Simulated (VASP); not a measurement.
# CdS (F-43m) in VASP: single point with HSE06

Aim: the single point of CdS with HSE06.

Everything below comes from runs of VASP 6.6.1. Logs are shortened: lines on timing, memory, paths and dates and some standing lists are left out, and cuts for length are marked.

## Step 1: The cell of the first run

The structure is cubic, space group F-43m (No. 216). The conventional cell has a = 5.824 Å, b = 5.824 Å, c = 5.824 Å, α = 90.00°, β = 90.00°, γ = 90.00°. Within 3.3 Å of Cd (site symmetry -43m) lie 4 S at 2.52 Å. S (site symmetry -43m) has 4 Cd at 2.52 Å within 3.3 Å.

## Step 2: Single point, HSE06

POSCAR

```
CdS
1.0
    0.0000000000      2.9121733533      2.9121733533
    2.9121733533      0.0000000000      2.9121733533
    2.9121733533      2.9121733533      0.0000000000
Cd S
1 1
Direct
    0.0000000000      0.0000000000      0.0000000000
    0.7500000000      0.7500000000      0.7500000000
```

INCAR.step1

```
SYSTEM = CdS
PREC = Accurate
ENCUT = 520
EDIFF = 1E-5
ISMEAR = -1
SIGMA = 0.01
LREAL = .False.
LASPH = .True.
NELM = 60
ALGO = Normal
ISIF = 2
LWAVE = .True.
LCHARG = .False.
NBANDS = 16
GGA = PE
LUSENCCL = .False.
```

INCAR.step2

```
SYSTEM = CdS
PREC = Accurate
ENCUT = 520
EDIFF = 1E-6
ISMEAR = -1
SIGMA = 0.01
LREAL = .False.
LASPH = .True.
NELM = 60
ALGO = Normal
ISIF = 2
LWAVE = .False.
LCHARG = .False.
GGA = PE
LHFCALC = .True.
HFSCREEN = 0.2079
PRECFOCK = Normal
NBANDS = 16
ISTART = 1
LUSENCCL = .False.
```

KPOINTS

```
Automatic mesh
0
Gamma
  6 6 6
  0 0 0
```

Potentials or basis: VASP PAW PBE potentials, release 64 (Cd, S).

Launch:

```sh
$ cat potpaw_PBE.64/Cd/POTCAR potpaw_PBE.64/S/POTCAR > POTCAR
$ cp INCAR.step1 INCAR
$ mpirun -np 1 vasp_std > vasp.out
$ cp INCAR.step2 INCAR
$ mpirun -np 1 vasp_std > vasp.out
```

OUTCAR:

```text
SYSTEM = CdS
   PREC = Accurate
   ENCUT = 520
   EDIFF = 1E-6
   ISMEAR = -1
   LREAL = .False.
   LASPH = .True.
   NELM = 60
   ISIF = 2
   GGA = PE
   LHFCALC = .True.
   HFSCREEN = 0.2079
   PRECFOCK = Normal
   ISTART = 1

 ion  position               nearest neighbor table
   1  0.000  0.000  0.000-   2 2.52   2 2.52   2 2.52   2 2.52
   2  0.750  0.750  0.750-   1 2.52   1 2.52   1 2.52   1 2.52

  LATTYP: Found a face centered cubic cell.
 ALAT       =     5.8243467066

  Lattice vectors:

 A1 = (   0.0000000000,   2.9121733533,   2.9121733533)
 A2 = (   2.9121733533,   0.0000000000,   2.9121733533)
 A3 = (   2.9121733533,   2.9121733533,   0.0000000000)

Analysis of symmetry for initial positions (statically):
=====================================================================
 Subroutine PRICEL returns:
 Original cell was already a primitive cell.

 Routine SETGRP: Setting up the symmetry group for a
 face centered cubic supercell.

 Subroutine GETGRP returns: Found 24 space group operations
 (whereof 24 operations were pure point group operations)
 out of a pool of 48 trial point group operations.

The static configuration has the point symmetry T_d .

Analysis of symmetry for dynamics (positions and initial velocities):
=====================================================================
 Subroutine PRICEL returns:
 Original cell was already a primitive cell.

 Routine SETGRP: Setting up the symmetry group for a
 face centered cubic supercell.

 Subroutine GETGRP returns: Found 24 space group operations
 (whereof 24 operations were pure point group operations)
 out of a pool of 48 trial point group operations.

The dynamic configuration has the point symmetry T_d .

 Subroutine INISYM returns: Found 24 space group operations
 (whereof 24 operations are pure point group operations),
 and found     1 'primitive' translations

----------------------------------------------------------------------------------------

                                     Primitive cell

  volume of cell :      49.3948

  direct lattice vectors                    reciprocal lattice vectors
     0.000000000  2.912173353  2.912173353    -0.171693076  0.171693076  0.171693076
     2.912173353  0.000000000  2.912173353     0.171693076 -0.171693076  0.171693076
     2.912173353  2.912173353  0.000000000     0.171693076  0.171693076 -0.171693076

  length of vectors
     4.118435052  4.118435052  4.118435052     0.297381130  0.297381130  0.297381130

  position of ions in fractional coordinates (direct lattice)
     0.000000000  0.000000000  0.000000000
     0.750000000  0.750000000  0.750000000

  ion indices of the primitive-cell ions
   primitive index   ion index
                 1           1
                 2           2

----------------------------------------------------------------------------------------

 KPOINTS: Automatic mesh

Automatic generation of k-mesh.
 Grid dimensions read from file:
 generate k-points for:    6    6    6

 Generating k-lattice:

  Cartesian coordinates                     Fractional coordinates (reciprocal lattice)
    -0.028615513  0.028615513  0.028615513     0.166666667  0.000000000  0.000000000
     0.028615513 -0.028615513  0.028615513     0.000000000  0.166666667  0.000000000
     0.028615513  0.028615513 -0.028615513     0.000000000  0.000000000  0.166666667

  Length of vectors
     0.049563522  0.049563522  0.049563522

  Shift w.r.t. Gamma in fractional coordinates (k-lattice)
     0.000000000  0.000000000  0.000000000

 Subroutine IBZKPT returns following result:
 ===========================================

 Found     16 irreducible k-points:

 Following reciprocal coordinates:
            Coordinates               Weight
  0.000000  0.000000  0.000000      1.000000
  0.166667  0.000000  0.000000      8.000000
  0.333333  0.000000  0.000000      8.000000
  0.500000  0.000000  0.000000      4.000000
  0.166667  0.166667  0.000000      6.000000
  0.333333  0.166667  0.000000     24.000000
[... 8 lines left out ...]
 -0.333333  0.333333  0.166667     24.000000
 -0.333333  0.500000  0.166667     12.000000
   k-points           NKPTS =     16   k-points in BZ     NKDIM =    216   number of bands    NBANDS=     16
   number of dos      NEDOS =    301   number of ions     NIONS =      2
   total plane-waves  NPLWV =  32768
   dimension x,y,z NGX =    32 NGY =   32 NGZ =   32
   dimension x,y,z NGXF=    64 NGYF=   64 NGZF=   64
   ions per type =               1   1
   NGX,Y,Z   is equivalent  to a cutoff of  12.92, 12.92, 12.92 a.u.
   NGXF,Y,Z  is equivalent  to a cutoff of  25.83, 25.83, 25.83 a.u.
 SYSTEM =  CdS
   PREC   = accura    normal or accurate (medium, high low for compatibility)
   ISTART =      1    job   : 0-new  1-cont  2-samecut
   ICHARG =      0    charge: 1-file 2-atom 10-const
   ISPIN  =      1    spin polarized calculation?
   LNONCOLLINEAR =      F non collinear calculations
   LSORBIT =      F    spin-orbit coupling
   LASPH  =      T    aspherical Exc in radial PAW
   ENCUT  =  520.0 eV  38.22 Ry    6.18 a.u.   7.66  7.66  7.66*2*pi/ulx,y,z
   NELM   =     60;   NELMIN=  2; NELMDL=  0     # of ELM steps
   EDIFF  = 0.1E-05   stopping-criterion for ELM
   LREAL  =      F    real-space projection
   EDIFFG = 0.1E-04   stopping-criterion for IOM
   NSW    =      0    number of steps for IOM
   IBRION =     -1    ionic relax: 0-MD 1-quasi-New 2-CG
   NFREE  =      0    steps in history (QN), initial steepest desc. (CG)
   ISIF   =      2    stress and relaxation
   ISYM   =      3    0-nonsym 1-usesym 2-fastsym
   POTIM  = 0.5000    time-step for ionic-motion
   TEBEG  =    0.0;   TEEND  =   0.0 temperature during run
   PSTRESS=    0.0 pullay stress
   NELECT =      18.0000    total number of electrons
   NUPDOWN=      -1.0000    fix difference up-down
   EMIN   =  10.00;   EMAX   =-10.00  energy-range for DOS
   EFERMI =   0.00;   METHOD = LEGACY
   ISMEAR =    -1;   SIGMA  =   0.01  broadening in eV -4-tet -1-fermi 0-gaus
   EFERMI_NEDOS =   21; number of points for ismear=-14 and -15
   IALGO  =     38    algorithm
   IMIX   =      1    mixing-type and parameters
     AMIX     =   0.40;   BMIX     =  1.00
     AMIX_MAG =   1.60;   BMIX_MAG =  1.00
  volume/ion in A,a.u.               =      24.70       166.67
  Fermi-wavevector in a.u.,A,eV,Ry     =   1.169334  2.209720 18.603806  1.367341
  Thomas-Fermi vector in A             =   2.305808
   LORBIT       =      0    0 simple, 1 ext, 2 COOP (PROOUT), +10 PAW based schemes
   GGA     = PE    functional components
   LHFCALC =     T    Hartree Fock is set to
   PRECFOCK=normal    Normal, Fast or Accurate (Low or Medium for compatibility)
   ENCUT4O =  -1.0   cutoff for four orbital integrals eV
   NKREDX  =     1    reduce k-point grid by
   NKREDY  =     1    reduce k-point grid by
   NKREDZ  =     1    reduce k-point grid by
   AEXX    =    0.2500 exact exchange contribution
   HFSCREEN=    0.2079 screening length (either q_TF or 0.3 A-1)
   HFSCREENC=   0.2079 screening length for correlation (either q_TF or 0.3 A-1)
   ENCUTFOCK=  -1.0 apply spherical cutoff to Coloumb kernel
   IVDW    =     0    specifies the selected vdW correction
   LEPSILON=     F    determine dielectric tensor
   LRPA    =     F    only Hartree local field effects (RPA)
 non-spin polarized calculation
  energy-cutoff  :      520.00
  volume of cell :       49.39
 maximum number of plane-waves:      1363
 NGX is ok and might be reduce to    32
  NGX = 24; NGY = 24; NGZ = 24

 number of electron      18.0000004 magnetization

 Free energy of the ion-electron system (eV)
  ---------------------------------------------------
  ext. energy  EPLUGINS =         0.00000000
  ---------------------------------------------------
  free energy    TOTEN  =        -7.60787610 eV

  energy without entropy =       -7.60787610  energy(sigma->0) =       -7.60787610

 E-fermi :   0.9834     XC(G=0):  -7.6092

 val. band max:        0.7016509010   @ k =   0.0000   0.0000   0.0000
 cond. band min:       2.8816774970   @ k =   0.0000   0.0000   0.0000
 fundamental gap:      2.1800265960
 Fermi energy:         0.9834108797

 k-point     1 :       0.0000    0.0000    0.0000
  band No.  band energies     occupation
      1     -12.8894      2.00000
      2      -8.1655      2.00000
      3      -8.1655      2.00000
      4      -8.1655      2.00000
      5      -7.6750      2.00000
      6      -7.6750      2.00000
[... 8 lines left out ...]
     15      13.5051      0.00000
     16      13.5051      0.00000

 k-point     2 :       0.1667    0.0000    0.0000
  band No.  band energies     occupation
      1     -12.7739      2.00000
      2      -8.1273      2.00000
      3      -8.1273      2.00000
      4      -8.0507      2.00000
      5      -7.6758      2.00000
      6      -7.6758      2.00000
[... 8 lines left out ...]
     15      12.6232      0.00000
     16      13.7446      0.00000

 k-point     3 :       0.3333    0.0000    0.0000
  band No.  band energies     occupation
      1     -12.5439      2.00000
      2      -8.0643      2.00000
      3      -8.0643      2.00000
      4      -7.6598      2.00000
      5      -7.6598      2.00000
      6      -7.6461      2.00000
[... 8 lines left out ...]
     15      13.1075      0.00000
     16      13.1075      0.00000

 k-point     4 :       0.5000    0.0000    0.0000
  band No.  band energies     occupation
      1     -12.4310      2.00000
      2      -8.0421      2.00000
      3      -8.0421      2.00000
      4      -7.6400      2.00000
      5      -7.6400      2.00000
      6      -7.2541      2.00000
[... 8 lines left out ...]
     15      14.6949      0.00000
     16      14.6949      0.00000

 k-point     5 :       0.1667    0.1667    0.0000
  band No.  band energies     occupation
      1     -12.7359      2.00000
      2      -8.0880      2.00000
      3      -8.0880      2.00000
      4      -8.0677      2.00000
      5      -7.6983      2.00000
      6      -7.6540      2.00000
[... 8 lines left out ...]
     15      13.6995      0.00000
     16      15.5745      0.00000

 k-point     6 :       0.3333    0.1667    0.0000
  band No.  band energies     occupation
      1     -12.5456      2.00000
      2      -8.0442      2.00000
      3      -8.0137      2.00000
      4      -7.8273      2.00000
      5      -7.6359      2.00000
      6      -7.6354      2.00000
[... 8 lines left out ...]
     15      13.9349      0.00000
     16      14.9616      0.00000
[... 115 lines left out ...]
 k-point    13 :       0.5000    0.5000    0.0000
  band No.  band energies     occupation
      1     -12.2914      2.00000
      2      -7.9246      2.00000
      3      -7.8162      2.00000
      4      -7.8162      2.00000
      5      -7.5908      2.00000
      6      -7.1672      2.00000
[... 8 lines left out ...]
     15      14.4842      0.00000
     16      15.6565      0.00000

 k-point    14 :       0.5000    0.3333    0.1667
  band No.  band energies     occupation
      1     -12.3987      2.00000
      2      -7.9735      2.00000
      3      -7.9614      2.00000
      4      -7.7677      2.00000
      5      -7.6368      2.00000
      6      -7.3344      2.00000
[... 8 lines left out ...]
     15      15.1653      0.00000
     16      15.4491      0.00000

 k-point    15 :      -0.3333    0.3333    0.1667
  band No.  band energies     occupation
      1     -12.3277      2.00000
      2      -7.9662      2.00000
      3      -7.9254      2.00000
      4      -7.7183      2.00000
      5      -7.6573      2.00000
      6      -7.0615      2.00000
[... 8 lines left out ...]
     15      14.5499      0.00000
     16      15.5468      0.00000

 k-point    16 :      -0.3333    0.5000    0.1667
  band No.  band energies     occupation
      1     -12.2930      2.00000
      2      -7.9208      2.00000
      3      -7.8933      2.00000
      4      -7.7572      2.00000
      5      -7.6343      2.00000
      6      -7.0262      2.00000
[... 8 lines left out ...]
     15      15.4076      0.00000
     16      15.4371      0.00000

------------------------ aborting loop because EDIFF is reached ----------------------------------------

  FORCE on cell =-STRESS in cart. coord.  units (eV):
  Direction    XX          YY          ZZ          XY          YZ          ZX
  --------------------------------------------------------------------------------------
  -------------------------------------------------------------------------------------
  Total        0.7166261      0.7166261      0.7166261      0.0000000     -0.0000000     -0.0000000
  in kB       23.2445710     23.2445710     23.2445710      0.0000000     -0.0000000     -0.0000000
  external PRESSURE =      23.2445710 kB  Pullay stress =       0.0000000 kB

 VOLUME and BASIS-vectors are now :
 -----------------------------------------------------------------------------
  energy-cutoff  :      520.00
  volume of cell :       49.39
      direct lattice vectors                 reciprocal lattice vectors
     0.000000000  2.912173353  2.912173353    -0.171693076  0.171693076  0.171693076
     2.912173353  0.000000000  2.912173353     0.171693076 -0.171693076  0.171693076
     2.912173353  2.912173353  0.000000000     0.171693076  0.171693076 -0.171693076

 POSITION                                       TOTAL-FORCE (eV/Angst)
 -----------------------------------------------------------------------------------
      0.00000      0.00000      0.00000        -0.000000     -0.000000     -0.000000
      4.36826      4.36826      4.36826         0.000000      0.000000      0.000000
 -----------------------------------------------------------------------------------
    total drift:                               -0.000069     -0.000064     -0.000046

  FREE ENERGIE OF THE ION-ELECTRON SYSTEM (eV)
  ---------------------------------------------------
  free  energy   TOTEN  =        -7.6078761021 eV

  energy  without entropy=       -7.6078761021  energy(sigma->0) =       -7.60787610
```

Run time: 51 min. Hardware: 1 × NVIDIA H100 80GB with 1 thread of AMD EPYC 7R13 (Zen 3), shared host; peak memory 1.3 GiB.

What came out:

- Free energy: -7.6079 eV
- Pressure: 2.3 GPa
- Band gap on the k mesh: 2.18 eV

Levels at points of the mesh, in eV from the valence-band top:
```
           k point  band 5  band 6  band 7  band 8  band 9  band 10  band 11  band 12  band 13  band 14
(0.00, 0.00, 0.00)   -8.38   -8.38    0.00    0.00    0.00     2.18     7.71     7.71     7.71    12.79
(0.50, 0.00, 0.00)   -8.34   -7.96   -4.72   -0.81   -0.81     4.12     8.15     8.15     8.70    12.34
(0.50, 0.50, 0.00)   -8.29   -7.87   -4.24   -2.03   -2.03     4.44     5.47    10.58    12.31    12.31
```

Caveat: the PAW data sets were made with another functional, which shifts forces and pressure a little.
